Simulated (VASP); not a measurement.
# LuZr (P-6m2) in VASP: single point with r2SCAN

Aim: the single point of LuZr with r2SCAN.

Program: VASP 6.6.1. These are calculated values, not measurements. Logs are shortened: lines on timing, memory, paths and dates and some standing lists are left out, and cuts for length are marked.

### Step 1. The cell of the first run

The structure is hexagonal, space group P-6m2 (No. 187). The conventional cell has a = 3.372 Å, b = 3.372 Å, c = 5.261 Å, α = 90.00°, β = 90.00°, γ = 120.00°. Lu (site symmetry -6m2) has 6 Zr at 3.27 Å and 6 Lu at 3.37 Å within 4.3 Å. Zr (site symmetry -6m2) has 6 Lu at 3.27 Å and 6 Zr at 3.37 Å within 4.3 Å.

### Step 2. Single point, r2SCAN, collinear spin

Contents of POSCAR:

```
LuZr
1.0
    3.3717317774      0.0000000000      0.0000000000
   -1.6858658887      2.9200053740      0.0000000000
    0.0000000000      0.0000000000      5.2614719100
Lu Zr
1 1
Direct
    0.0000000000      0.0000000000      0.0000000000
    0.3333333333      0.6666666667      0.5000000000
```

Contents of INCAR.step1:

```
SYSTEM = LuZr
PREC = Accurate
ENCUT = 660
ISMEAR = -1
SIGMA = 0.05
LREAL = .FALSE.
LASPH = .TRUE.
NELM = 200
ISPIN = 2
MAGMOM = 0 0.6
NUPDOWN = 0.6
LMAXMIX = 4
NBANDS = 30
GGA = PE
ALGO = Normal
EDIFF = 1E-5
LWAVE = .TRUE.
LCHARG = .FALSE.
GGA_COMPAT = .FALSE.
```

Contents of INCAR.step2:

```
SYSTEM = LuZr
PREC = Accurate
ENCUT = 660
EDIFF = 1E-6
ISMEAR = -1
SIGMA = 0.05
LREAL = .FALSE.
LASPH = .TRUE.
NELM = 200
ALGO = Normal
ISIF = 2
LWAVE = .FALSE.
LCHARG = .FALSE.
ISPIN = 2
MAGMOM = 0 0.6
LORBIT = 11
NUPDOWN = 0.6
LMAXMIX = 4
METAGGA = R2SCAN
LMIXTAU = .TRUE.
NBANDS = 30
ISTART = 1
GGA_COMPAT = .FALSE.
```

Contents of KPOINTS:

```
Automatic mesh
0
G
  10 10 6
  0 0 0
```

Potentials or basis: VASP PAW PBE potentials, release 64 (Lu, Zr_sv).

The run is started by

```sh
$ cat potpaw_PBE.64/Lu/POTCAR potpaw_PBE.64/Zr_sv/POTCAR > POTCAR
$ cp INCAR.step1 INCAR
$ mpirun -np 1 vasp_std > vasp.out
$ cp INCAR.step2 INCAR
$ mpirun -np 1 vasp_std > vasp.out
```

OUTCAR:

```text
SYSTEM = LuZr
   PREC = Accurate
   ENCUT = 660
   EDIFF = 1E-6
   ISMEAR = -1
   LREAL = .FALSE.
   LASPH = .TRUE.
   NELM = 200
   ISIF = 2
   ISPIN = 2
   LORBIT = 11
   NUPDOWN = 0.6
   METAGGA = R2SCAN
   ISTART = 1

 ion  position               nearest neighbor table
   1  0.000  0.000  0.000-   2 3.27   2 3.27   2 3.27   2 3.27   2 3.27   2 3.27
   2  0.333  0.667  0.500-   1 3.27   1 3.27   1 3.27   1 3.27   1 3.27   1 3.27

  LATTYP: Found a hexagonal cell.
 ALAT       =     3.3717317774
 C/A-ratio  =     1.5604657361

  Lattice vectors:

 A1 = (   3.3717317774,   0.0000000000,   0.0000000000)
 A2 = (  -1.6858658887,   2.9200053740,   0.0000000000)
 A3 = (   0.0000000000,   0.0000000000,   5.2614719100)

Analysis of symmetry for initial positions (statically):
=====================================================================
 Subroutine PRICEL returns:
 Original cell was already a primitive cell.

 Routine SETGRP: Setting up the symmetry group for a
 hexagonal supercell.

 Subroutine GETGRP returns: Found 12 space group operations
 (whereof 12 operations were pure point group operations)
 out of a pool of 24 trial point group operations.

The static configuration has the point symmetry D_3h.

Analysis of symmetry for dynamics (positions and initial velocities):
=====================================================================
 Subroutine PRICEL returns:
 Original cell was already a primitive cell.

 Routine SETGRP: Setting up the symmetry group for a
 hexagonal supercell.

 Subroutine GETGRP returns: Found 12 space group operations
 (whereof 12 operations were pure point group operations)
 out of a pool of 24 trial point group operations.

The dynamic configuration has the point symmetry D_3h.

Analysis of structural, dynamic, and magnetic symmetry:
=====================================================================
 Subroutine PRICEL returns:
 Original cell was already a primitive cell.

 Routine SETGRP: Setting up the symmetry group for a
 hexagonal supercell.

 Subroutine GETGRP returns: Found 12 space group operations
 (whereof 12 operations were pure point group operations)
 out of a pool of 24 trial point group operations.

The overall configuration has the point symmetry D_3h.

 Subroutine INISYM returns: Found 12 space group operations
 (whereof 12 operations are pure point group operations),
 and found     1 'primitive' translations

----------------------------------------------------------------------------------------

                                     Primitive cell

  volume of cell :      51.8017

  direct lattice vectors                    reciprocal lattice vectors
     3.371731777  0.000000000  0.000000000     0.296583497  0.171232562  0.000000000
    -1.685865889  2.920005374  0.000000000     0.000000000  0.342465123  0.000000000
     0.000000000  0.000000000  5.261471910     0.000000000  0.000000000  0.190060884

  length of vectors
     3.371731777  3.371731777  5.261471910     0.342465123  0.342465123  0.190060884

  position of ions in fractional coordinates (direct lattice)
     0.000000000  0.000000000  0.000000000
     0.333333333  0.666666667  0.500000000

  ion indices of the primitive-cell ions
   primitive index   ion index
                 1           1
                 2           2

----------------------------------------------------------------------------------------

 KPOINTS: Automatic mesh

Automatic generation of k-mesh.
 Grid dimensions read from file:
 generate k-points for:   10   10    6

 Generating k-lattice:

  Cartesian coordinates                     Fractional coordinates (reciprocal lattice)
     0.029658350  0.017123256  0.000000000     0.100000000  0.000000000  0.000000000
     0.000000000  0.034246512  0.000000000     0.000000000  0.100000000  0.000000000
     0.000000000  0.000000000  0.031676814     0.000000000  0.000000000  0.166666667

  Length of vectors
     0.034246512  0.034246512  0.031676814

  Shift w.r.t. Gamma in fractional coordinates (k-lattice)
     0.000000000  0.000000000  0.000000000

 Subroutine IBZKPT returns following result:
 ===========================================

 Found     56 irreducible k-points:

 Following reciprocal coordinates:
            Coordinates               Weight
  0.000000  0.000000  0.000000      1.000000
  0.100000 -0.000000  0.000000      6.000000
  0.200000 -0.000000  0.000000      6.000000
  0.300000  0.000000  0.000000      6.000000
  0.400000  0.000000  0.000000      6.000000
  0.500000  0.000000  0.000000      3.000000
[... 16 lines left out ...]
  0.300000  0.100000  0.166667     24.000000
  0.400000  0.100000  0.166667     24.000000
 [... further k-points ...]
   k-points           NKPTS =     56   k-points in BZ     NKDIM =     56   number of bands    NBANDS=     30
   number of dos      NEDOS =    301   number of ions     NIONS =      2
   total plane-waves  NPLWV =  37632
   dimension x,y,z NGX =    28 NGY =   28 NGZ =   48
   dimension x,y,z NGXF=    56 NGYF=   56 NGZF=   96
   ions per type =               1   1
   NGX,Y,Z   is equivalent  to a cutoff of  13.81, 13.81, 15.17 a.u.
   NGXF,Y,Z  is equivalent  to a cutoff of  27.61, 27.61, 30.33 a.u.
 SYSTEM =  LuZr
   PREC   = accura    normal or accurate (medium, high low for compatibility)
   ISTART =      1    job   : 0-new  1-cont  2-samecut
   ICHARG =      0    charge: 1-file 2-atom 10-const
   ISPIN  =      2    spin polarized calculation?
   LNONCOLLINEAR =      F non collinear calculations
   LSORBIT =      F    spin-orbit coupling
   LASPH  =      T    aspherical Exc in radial PAW
   ENCUT  =  660.0 eV  48.51 Ry    6.96 a.u.   7.06  7.06 11.02*2*pi/ulx,y,z
   NELM   =    200;   NELMIN=  2; NELMDL=  0     # of ELM steps
   EDIFF  = 0.1E-05   stopping-criterion for ELM
   LREAL  =      F    real-space projection
   EDIFFG = 0.1E-04   stopping-criterion for IOM
   NSW    =      0    number of steps for IOM
   IBRION =     -1    ionic relax: 0-MD 1-quasi-New 2-CG
   NFREE  =      0    steps in history (QN), initial steepest desc. (CG)
   ISIF   =      2    stress and relaxation
   ISYM   =      2    0-nonsym 1-usesym 2-fastsym
   POTIM  = 0.5000    time-step for ionic-motion
   TEBEG  =    0.0;   TEEND  =   0.0 temperature during run
   PSTRESS=    0.0 pullay stress
   NELECT =      37.0000    total number of electrons
   NUPDOWN=       0.6000    fix difference up-down
   EMIN   =  10.00;   EMAX   =-10.00  energy-range for DOS
   EFERMI =   0.00;   METHOD = LEGACY
   ISMEAR =    -1;   SIGMA  =   0.05  broadening in eV -4-tet -1-fermi 0-gaus
   EFERMI_NEDOS =   21; number of points for ismear=-14 and -15
   IALGO  =     38    algorithm
   IMIX   =      4    mixing-type and parameters
     AMIX     =   0.40;   BMIX     =  1.00
     AMIX_MAG =   1.60;   BMIX_MAG =  1.00
  volume/ion in A,a.u.               =      25.90       174.79
  Fermi-wavevector in a.u.,A,eV,Ry     =   1.463392  2.765410 29.137108  2.141517
  Thomas-Fermi vector in A             =   2.579493
   LORBIT       =     11    0 simple, 1 ext, 2 COOP (PROOUT), +10 PAW based schemes
   METAGGA = R2SCAN    functional components
   LHFCALC =     F    Hartree Fock is set to
   AEXX    =    0.0000 exact exchange contribution
   IVDW    =     0    specifies the selected vdW correction
   LEPSILON=     F    determine dielectric tensor
   LRPA    =     F    only Hartree local field effects (RPA)
 spin polarized calculation
  energy-cutoff  :      660.00
  volume of cell :       51.80
 maximum number of plane-waves:      2011
   NGX = 15   NGY = 15   NGZ = 23

 number of electron      37.0000007 magnetization       0.6000000

 Free energy of the ion-electron system (eV)
  ---------------------------------------------------
  ext. energy  EPLUGINS =         0.00000000
  ---------------------------------------------------
  free energy    TOTEN  =       -60.70813566 eV

  energy without entropy =      -60.69199011  energy(sigma->0) =      -60.70006288

 E-fermi :   5.0615     XC(G=0): -11.8233

 val. band max:        5.2252185439   @ k =   0.4000   0.2000   0.5000
 cond. band min:       5.0660573195   @ k =   0.3000   0.1000   0.1667
 fundamental gap:     -0.1591612244
 Fermi energy:         5.2547858421

 spin component 1

 k-point     1 :       0.0000    0.0000    0.0000
  band No.  band energies     occupation
      1     -52.4209      1.00000
      2     -45.4118      1.00000
      3     -23.0822      1.00000
      4     -22.4777      1.00000
      5     -22.4777      1.00000
      6     -22.2084      1.00000
[... 22 lines left out ...]
     29      15.9959      0.00000
     30      17.9136      0.00000
[... 728 lines left out ...]
  band No.  band energies     occupation
      1     -52.3907      1.00000
      2     -45.3578      1.00000
      3     -22.9703      1.00000
      4     -22.8408      1.00000
      5     -22.6558      1.00000
      6     -22.6017      1.00000
[... 22 lines left out ...]
     29      14.8425      0.00000
     30      15.6814      0.00000

 [... further k-points ...]

 spin component 2

 k-point     1 :       0.0000    0.0000    0.0000
  band No.  band energies     occupation
      1     -52.3698      1.00000
      2     -45.2797      1.00000
      3     -22.9629      1.00000
      4     -22.3325      1.00000
      5     -22.3325      1.00000
      6     -22.1346      1.00000
[... 22 lines left out ...]
     29      16.2856      0.00000
     30      18.2770      0.00000
[... 728 lines left out ...]
  band No.  band energies     occupation
      1     -52.3409      1.00000
      2     -45.2270      1.00000
      3     -22.8238      1.00000
      4     -22.7035      1.00000
      5     -22.5431      1.00000
      6     -22.4719      1.00000
[... 22 lines left out ...]
     29      15.0815      0.00000
     30      15.8605      0.00000

 [... further k-points ...]
[... 5 lines left out ...]
  --------------------------------------------------------------------------------------
  -------------------------------------------------------------------------------------
  Total       -0.0916454     -0.0916454      0.2443804      0.0000000      0.0000000      0.0000000
  in kB       -2.8345048     -2.8345048      7.5584548      0.0000000      0.0000000      0.0000000
  external PRESSURE =       0.6298151 kB  Pullay stress =       0.0000000 kB

 VOLUME and BASIS-vectors are now :
 -----------------------------------------------------------------------------
  energy-cutoff  :      660.00
  volume of cell :       51.80
      direct lattice vectors                 reciprocal lattice vectors
     3.371731777  0.000000000  0.000000000     0.296583497  0.171232562  0.000000000
    -1.685865889  2.920005374  0.000000000     0.000000000  0.342465123  0.000000000
     0.000000000  0.000000000  5.261471910     0.000000000  0.000000000  0.190060884

 POSITION                                       TOTAL-FORCE (eV/Angst)
 -----------------------------------------------------------------------------------
      0.00000      0.00000      0.00000         0.000000      0.000000      0.000000
     -0.00000      1.94667      2.63074        -0.000000      0.000000      0.000000
 -----------------------------------------------------------------------------------
    total drift:                                0.000000     -0.000000     -0.000000

  FREE ENERGIE OF THE ION-ELECTRON SYSTEM (eV)
  ---------------------------------------------------
  free  energy   TOTEN  =       -60.7081356556 eV

  energy  without entropy=      -60.6919901070  energy(sigma->0) =      -60.70006288

 total charge

# of ion       s       p       d       f       tot
--------------------------------------------------
    1        2.329   6.066   0.833  13.961  23.189
    2        2.215   5.959   1.523   0.000   9.696
--------------------------------------------------
tot          4.544  12.024   2.356  13.961  32.886

 magnetization (x)

# of ion       s       p       d       f       tot
--------------------------------------------------
    1        0.004   0.022   0.096   0.004   0.125
    2        0.002   0.014   0.157   0.000   0.173
--------------------------------------------------
tot          0.005   0.037   0.253   0.004   0.299
```

It took 17 min on 1 thread of Oxide Virtual Turin-like, shared host; peak memory 0.35 GiB.

What came out:

```
Free energy                                           : -60.7081 eV
Pressure                                              : 0.1 GPa
Net moment                                            : 0.60 μB per cell
Site moments                                          : Lu +0.12; Zr +0.17 μB
Valence electrons inside the program's atomic spheres : Lu 23.19; Zr 9.70
```

Caveat: the PAW data sets were made with another functional, which shifts forces and pressure a little; spin-orbit coupling is left out, which moves the levels of the heavy elements; the total moment is fixed, so each spin has its own Fermi level and the state may be an excited one.
